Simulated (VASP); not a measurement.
# ZrSi11N16 (a cell with a defect) in VASP: notebook

Aim: see how the results for ZrSi11N16 (a cell with a defect) move with the level of theory and the settings. Levels: LDA, PBE. Tasks: single point.

All numbers are computed with VASP 6.6.1; they aren't measurements. Logs are shortened: lines on timing, memory, paths and dates and some standing lists are left out, and cuts for length are marked.

### 1 The cell of the first run

The cell holds a defect, 28 atoms: a = 7.663 Å, b = 7.663 Å, c = 5.852 Å, α = 90.00°, β = 90.00°, γ = 120.00°.

### 2 Single point, LDA

The input, INCAR:

```
SYSTEM = ZrSi11N16
PREC = Accurate ; ENCUT = 520
EDIFF = 1E-6 ; ISMEAR = -1
SIGMA = 0.01 ; LREAL = .FALSE.
LASPH = .TRUE. ; NELM = 120
ALGO = Normal ; ISIF = 2
LWAVE = .FALSE. ; LCHARG = .FALSE.
NBANDS = 88 ; GGA_COMPAT = .FALSE.
```

The input, KPOINTS:

```
Automatic mesh
0
Gamma
  1 1 1
  0.25 0.25 0.25
```

The input, POSCAR:

```
ZrSi11N16
1.0
    7.6633883346      0.0000000000      0.0000000000
   -3.8316941673      6.6366889768      0.0000000000
    0.0000000000      0.0000000000      5.8522779955
Si N Zr
11 16 1
Direct
    0.2309434462      0.8245867222      0.3702413778
    0.3977963275      0.2308164075      0.1240946014
    0.8219977000      0.5901530533      0.1247185579
    0.1661298589      0.4133227059      0.3643331008
    0.5906954231      0.7629007034      0.3716231939
    0.7582833938      0.1694912936      0.1245550759
    0.2315071939      0.8249122740      0.8764909101
    0.8389600632      0.6005731474      0.6251619833
    0.1666463136      0.4136783012      0.8817526516
    0.5908929379      0.7628906614      0.8742812364
    0.7826112501      0.1709855251      0.6244622646
    0.3330798489      0.6691447442      0.3673365059
    0.6561037570      0.3286881888      0.1270887582
    0.9700448410      0.6760051931      0.3692277568
    0.3036775439      0.9722195202      0.1235334400
    0.6675118563      0.6962393179      0.1230396561
    0.3134133275      0.3082580769      0.3424114365
    0.0141073316      0.3446958619      0.1229390555
    0.7047558754      0.0254005638      0.3748575254
    0.3335381558      0.6693300428      0.8756886353
    0.7094342211      0.3453580973      0.6290282428
    0.9707894975      0.6767962257      0.8807051777
    0.2901189802      0.9508961039      0.6234405457
    0.6576531719      0.6806027729      0.6229876058
    0.3145031008      0.3095139917      0.9056807038
    0.0422960204      0.3266979934      0.6231961923
    0.7043164195      0.0253200548      0.8732758734
    0.4141669118      0.2521796066      0.6238858566
```

Potentials or basis: VASP PAW LDA potentials, release 64 (Si, N, Zr_sv).

Run with:

```
$ cat potpaw_LDA.64/Si/POTCAR potpaw_LDA.64/N/POTCAR potpaw_LDA.64/Zr_sv/POTCAR > POTCAR
$ mpirun -np 1 vasp_std > vasp.out
```

OUTCAR:

```text
SYSTEM = ZrSi11N16
   PREC = Accurate
   ENCUT = 520
   EDIFF = 1E-6
   ISMEAR = -1
   LREAL = .FALSE.
   LASPH = .TRUE.
   NELM = 120
   ISIF = 2

 ion  position               nearest neighbor table
   1  0.231  0.825  0.370-  23 1.70  12 1.72  14 1.74  15 1.74   7 2.89   4 2.94   7 2.96   8 3.01
                             5 3.02   2 3.07   3 3.08  28 3.21
   2  0.398  0.231  0.124-  17 1.67  25 1.67  13 1.73  15 1.74  28 2.93  28 2.93   6 3.03   3 3.03
                             1 3.07   7 3.07   4 3.09   9 3.10
   3  0.822  0.590  0.125-  14 1.74  22 1.74  16 1.74  13 1.76   8 2.93   8 2.93   6 3.01   2 3.03
                             5 3.05  10 3.06   1 3.08   7 3.09
   4  0.166  0.413  0.364-  17 1.69  12 1.72  26 1.73  18 1.74   9 2.82   1 2.94  11 2.99   5 3.01
                             9 3.03   6 3.06   2 3.09  28 3.13
   5  0.591  0.763  0.372-  12 1.73  16 1.74  19 1.75  24 1.77  10 2.91  10 2.94   4 3.01   1 3.02
                             3 3.05   6 3.07  11 3.09   8 3.12
   6  0.758  0.169  0.125-  18 1.74  13 1.75  19 1.76  27 1.76  11 2.93  11 2.93   3 3.01   2 3.03
                             4 3.06   5 3.07   9 3.08  10 3.08
   7  0.232  0.825  0.876-  23 1.70  20 1.72  22 1.74  15 1.75   1 2.89   9 2.93   1 2.96   8 3.00
                            10 3.02   2 3.07   3 3.09  28 3.21
   8  0.839  0.601  0.625-  21 1.69  14 1.73  22 1.73  24 1.78   3 2.93   3 2.93   7 3.00  28 3.01
                             1 3.01  11 3.10  10 3.11   5 3.12
   9  0.167  0.414  0.882-  25 1.69  20 1.72  26 1.73  18 1.74   4 2.82   7 2.93  11 2.99  10 3.01
[... 9 lines left out ...]
  16  0.668  0.696  0.123-   5 1.74  10 1.74   3 1.74
  17  0.313  0.308  0.342-   2 1.67   4 1.69  28 1.96
[... 8 lines left out ...]
  26  0.042  0.327  0.623-   4 1.73   9 1.73  11 1.73
  27  0.704  0.025  0.873-  10 1.75  11 1.75   6 1.76
  28  0.414  0.252  0.624-  17 1.96  25 1.96  21 2.00  23 2.01   2 2.93   2 2.93   8 3.01   9 3.12
                             4 3.13  11 3.18   7 3.21   1 3.21

  LATTYP: Found a hexagonal cell.
 ALAT       =     7.6633883346
 C/A-ratio  =     0.7636671587

  Lattice vectors:

 A1 = (   7.6633883346,   0.0000000000,   0.0000000000)
 A2 = (  -3.8316941673,   6.6366889768,   0.0000000000)
 A3 = (   0.0000000000,   0.0000000000,   5.8522779955)

Analysis of symmetry for initial positions (statically):
=====================================================================
 Subroutine PRICEL returns:
 Original cell was already a primitive cell.

 Routine SETGRP: Setting up the symmetry group for a
 hexagonal supercell.

 Subroutine GETGRP returns: Found  1 space group operations
 (whereof  1 operations were pure point group operations)
 out of a pool of 24 trial point group operations.

The static configuration has the point symmetry C_1 .

Analysis of symmetry for dynamics (positions and initial velocities):
=====================================================================
 Subroutine PRICEL returns:
 Original cell was already a primitive cell.

 Routine SETGRP: Setting up the symmetry group for a
 hexagonal supercell.

 Subroutine GETGRP returns: Found  1 space group operations
 (whereof  1 operations were pure point group operations)
 out of a pool of 24 trial point group operations.

The dynamic configuration has the point symmetry C_1 .

 Subroutine INISYM returns: Found  1 space group operations
 (whereof  1 operations are pure point group operations),
 and found     1 'primitive' translations

----------------------------------------------------------------------------------------

                                     Primitive cell

  volume of cell :     297.6441

  direct lattice vectors                    reciprocal lattice vectors
     7.663388335  0.000000000  0.000000000     0.130490581  0.075338772  0.000000000
    -3.831694167  6.636688977  0.000000000     0.000000000  0.150677545  0.000000000
     0.000000000  0.000000000  5.852277995     0.000000000  0.000000000  0.170873633

  length of vectors
     7.663388335  7.663388335  5.852277995     0.150677545  0.150677545  0.170873633

  position of ions in fractional coordinates (direct lattice)
     0.230943446  0.824586722  0.370241378
     0.397796327  0.230816408  0.124094601
     0.821997700  0.590153053  0.124718558
     0.166129859  0.413322706  0.364333101
     0.590695423  0.762900703  0.371623194
     0.758283394  0.169491294  0.124555076
[... 20 lines left out ...]
     0.704316420  0.025320055  0.873275873
     0.414166912  0.252179607  0.623885857

  ion indices of the primitive-cell ions
   primitive index   ion index
                 1           1
                 2           2
                 3           3
                 4           4
                 5           5
                 6           6
[... 20 lines left out ...]
                27          27
                28          28

----------------------------------------------------------------------------------------

 KPOINTS: Automatic mesh

Automatic generation of k-mesh.
 Grid dimensions read from file:
 generate k-points for:    1    1    1

 Generating k-lattice:

  Cartesian coordinates                     Fractional coordinates (reciprocal lattice)
     0.130490581  0.075338772  0.000000000     1.000000000 -0.000000000  0.000000000
     0.000000000  0.150677545  0.000000000     0.000000000  1.000000000  0.000000000
     0.000000000  0.000000000  0.170873633     0.000000000  0.000000000  1.000000000

  Length of vectors
     0.150677545  0.150677545  0.170873633

  Shift w.r.t. Gamma in fractional coordinates (k-lattice)
     0.250000000  0.250000000  0.250000000

 Subroutine IBZKPT returns following result:
 ===========================================

 Found      6 irreducible k-points:

 Following reciprocal coordinates:
            Coordinates               Weight
  0.250000  0.250000  0.250000      2.000000
 -0.250000  0.500000  0.250000      2.000000
  0.500000  0.250000  0.250000      2.000000
 -0.250000 -0.250000  0.250000      2.000000
  0.250000  0.500000  0.250000      2.000000
  0.500000 -0.250000  0.250000      2.000000
   k-points           NKPTS =      6   k-points in BZ     NKDIM =      6   number of bands    NBANDS=     88
   number of dos      NEDOS =    301   number of ions     NIONS =     28
   total plane-waves  NPLWV = 172800
   dimension x,y,z NGX =    60 NGY =   60 NGZ =   48
   dimension x,y,z NGXF=   120 NGYF=  120 NGZF=   96
   ions per type =              11  16   1
   NGX,Y,Z   is equivalent  to a cutoff of  13.02, 13.02, 13.64 a.u.
   NGXF,Y,Z  is equivalent  to a cutoff of  26.03, 26.03, 27.27 a.u.
 SYSTEM =  ZrSi11N16
   PREC   = accura    normal or accurate (medium, high low for compatibility)
   ISTART =      0    job   : 0-new  1-cont  2-samecut
   ICHARG =      2    charge: 1-file 2-atom 10-const
   ISPIN  =      1    spin polarized calculation?
   LNONCOLLINEAR =      F non collinear calculations
   LSORBIT =      F    spin-orbit coupling
   LASPH  =      T    aspherical Exc in radial PAW
   ENCUT  =  520.0 eV  38.22 Ry    6.18 a.u.  14.25 14.25 10.88*2*pi/ulx,y,z
   NELM   =    120;   NELMIN=  2; NELMDL= -5     # of ELM steps
   EDIFF  = 0.1E-05   stopping-criterion for ELM
   LREAL  =      F    real-space projection
   EDIFFG = 0.1E-04   stopping-criterion for IOM
   NSW    =      0    number of steps for IOM
   IBRION =     -1    ionic relax: 0-MD 1-quasi-New 2-CG
   NFREE  =      0    steps in history (QN), initial steepest desc. (CG)
   ISIF   =      2    stress and relaxation
   ISYM   =      2    0-nonsym 1-usesym 2-fastsym
   POTIM  = 0.5000    time-step for ionic-motion
   TEBEG  =    0.0;   TEEND  =   0.0 temperature during run
   PSTRESS=    0.0 pullay stress
   NELECT =     136.0000    total number of electrons
   NUPDOWN=      -1.0000    fix difference up-down
   EMIN   =  10.00;   EMAX   =-10.00  energy-range for DOS
   EFERMI =   0.00;   METHOD = LEGACY
   ISMEAR =    -1;   SIGMA  =   0.01  broadening in eV -4-tet -1-fermi 0-gaus
   EFERMI_NEDOS =   21; number of points for ismear=-14 and -15
   IALGO  =     38    algorithm
   IMIX   =      4    mixing-type and parameters
     AMIX     =   0.40;   BMIX     =  1.00
     AMIX_MAG =   1.60;   BMIX_MAG =  1.00
  volume/ion in A,a.u.               =      10.63        71.74
  Fermi-wavevector in a.u.,A,eV,Ry     =   1.260923  2.382800 21.632283  1.589928
  Thomas-Fermi vector in A             =   2.394409
   LORBIT       =      0    0 simple, 1 ext, 2 COOP (PROOUT), +10 PAW based schemes
   GGA     = CA    functional components
   LHFCALC =     F    Hartree Fock is set to
   AEXX    =    0.0000 exact exchange contribution
   IVDW    =     0    specifies the selected vdW correction
   LEPSILON=     F    determine dielectric tensor
   LRPA    =     F    only Hartree local field effects (RPA)
 non-spin polarized calculation
  energy-cutoff  :      520.00
  volume of cell :      297.64
 maximum number of plane-waves:      8005
 NGX is ok and might be reduce to    60
   NGX = 29   NGY = 29   NGZ = 21

 number of electron     136.0000004 magnetization

 Free energy of the ion-electron system (eV)
  ---------------------------------------------------
  ext. energy  EPLUGINS =         0.00000000
  ---------------------------------------------------
  free energy    TOTEN  =      -255.39812897 eV

  energy without entropy =     -255.39812897  energy(sigma->0) =     -255.39812897

 E-fermi :   6.5714     XC(G=0): -11.2041

 val. band max:        6.2189006815   @ k =   0.5000   0.2500   0.2500
 cond. band min:      10.1808878847   @ k =   0.5000  -0.2500   0.2500
 fundamental gap:      3.9619872033
 Fermi energy:         6.5713895628

 k-point     1 :       0.2500    0.2500    0.2500
  band No.  band energies     occupation
      1     -40.4355      2.00000
      2     -19.1723      2.00000
      3     -19.0468      2.00000
      4     -18.9147      2.00000
      5     -10.6943      2.00000
      6     -10.2859      2.00000
[... 487 lines left out ...]
     79      12.4829      0.00000
     80      12.6186      0.00000
 [bands above 80 left out]

------------------------ aborting loop because EDIFF is reached ----------------------------------------

  FORCE on cell =-STRESS in cart. coord.  units (eV):
  Direction    XX          YY          ZZ          XY          YZ          ZX
  --------------------------------------------------------------------------------------
  -------------------------------------------------------------------------------------
  Total        6.4526041     -0.1665198      6.0528222     -0.1385649     -0.0568412      0.1081571
  in kB       34.7334846     -0.8963534     32.5815135     -0.7458759     -0.3059686      0.5821950
  external PRESSURE =      22.1395482 kB  Pullay stress =       0.0000000 kB

 VOLUME and BASIS-vectors are now :
 -----------------------------------------------------------------------------
  energy-cutoff  :      520.00
  volume of cell :      297.64
      direct lattice vectors                 reciprocal lattice vectors
     7.663388335  0.000000000  0.000000000     0.130490581  0.075338772  0.000000000
    -3.831694167  6.636688977  0.000000000     0.000000000  0.150677545  0.000000000
     0.000000000  0.000000000  5.852277995     0.000000000  0.000000000  0.170873633

 POSITION                                       TOTAL-FORCE (eV/Angst)
 -----------------------------------------------------------------------------------
     -1.38975      5.47253      2.16676        -0.062734     -0.067720      0.019319
      2.16405      1.53186      0.72624        -0.053582      0.129511      0.011003
      4.03800      3.91666      0.72989        -0.004340     -0.033016      0.003047
     -0.31061      2.74309      2.13218         0.113371      0.002297      0.021537
      1.60353      5.06313      2.17484        -0.017852     -0.102903     -0.007935
      5.16158      1.12486      0.72893         0.074551      0.167307     -0.090036
[... 20 lines left out ...]
      5.30043      0.16804      5.11065        -0.037372      0.080919      0.016054
      2.20765      1.67364      3.65115        -0.111073      0.073922      0.026047
 -----------------------------------------------------------------------------------
    total drift:                                0.000051      0.000200      0.000300

  FREE ENERGIE OF THE ION-ELECTRON SYSTEM (eV)
  ---------------------------------------------------
  free  energy   TOTEN  =      -255.3981289659 eV

  energy  without entropy=     -255.3981289659  energy(sigma->0) =     -255.39812897
```

Run time: 3.7 min. Hardware: 1 thread of Intel Xeon (Emerald Rapids), shared host; peak memory 0.39 GiB.

Results:

* Free energy: -255.3981 eV
* Pressure: 2.2 GPa
* Largest force: 0.204 eV/Å
* Band gap on the k mesh: 3.96 eV

Forces on the atoms (eV/Å):
```
Si  -0.063 -0.068  0.019
Si  -0.054  0.130  0.011
Si  -0.004 -0.033  0.003
Si   0.113  0.002  0.022
Si  -0.018 -0.103 -0.008
Si   0.075  0.167 -0.090
Si  -0.055 -0.087  0.036
Si   0.023 -0.060 -0.017
Si   0.051  0.003 -0.015
Si  -0.024 -0.079  0.037
Si   0.037  0.090  0.015
N   -0.017  0.003  0.026
N    0.091  0.005 -0.032
N    0.130  0.022  0.053
N    0.031 -0.137 -0.003
N   -0.072 -0.027  0.038
N    0.038  0.085 -0.151
N   -0.072 -0.096  0.021
N   -0.070  0.108  0.046
N   -0.065 -0.003  0.084
N    0.012  0.005 -0.106
N    0.077  0.003 -0.134
N    0.000 -0.078 -0.023
N   -0.031  0.011  0.035
N    0.104  0.025  0.075
N   -0.089 -0.043  0.017
N   -0.037  0.081  0.016
Zr  -0.111  0.074  0.026
```

Levels at points of the mesh, in eV from the valence-band top:
```
           k point  band 66  band 67  band 68  band 69  band 70  band 71
(0.25, 0.25, 0.25)    -0.40    -0.14    -0.03     3.99     4.46     4.82
```

(Continued in part 2 of 2.)
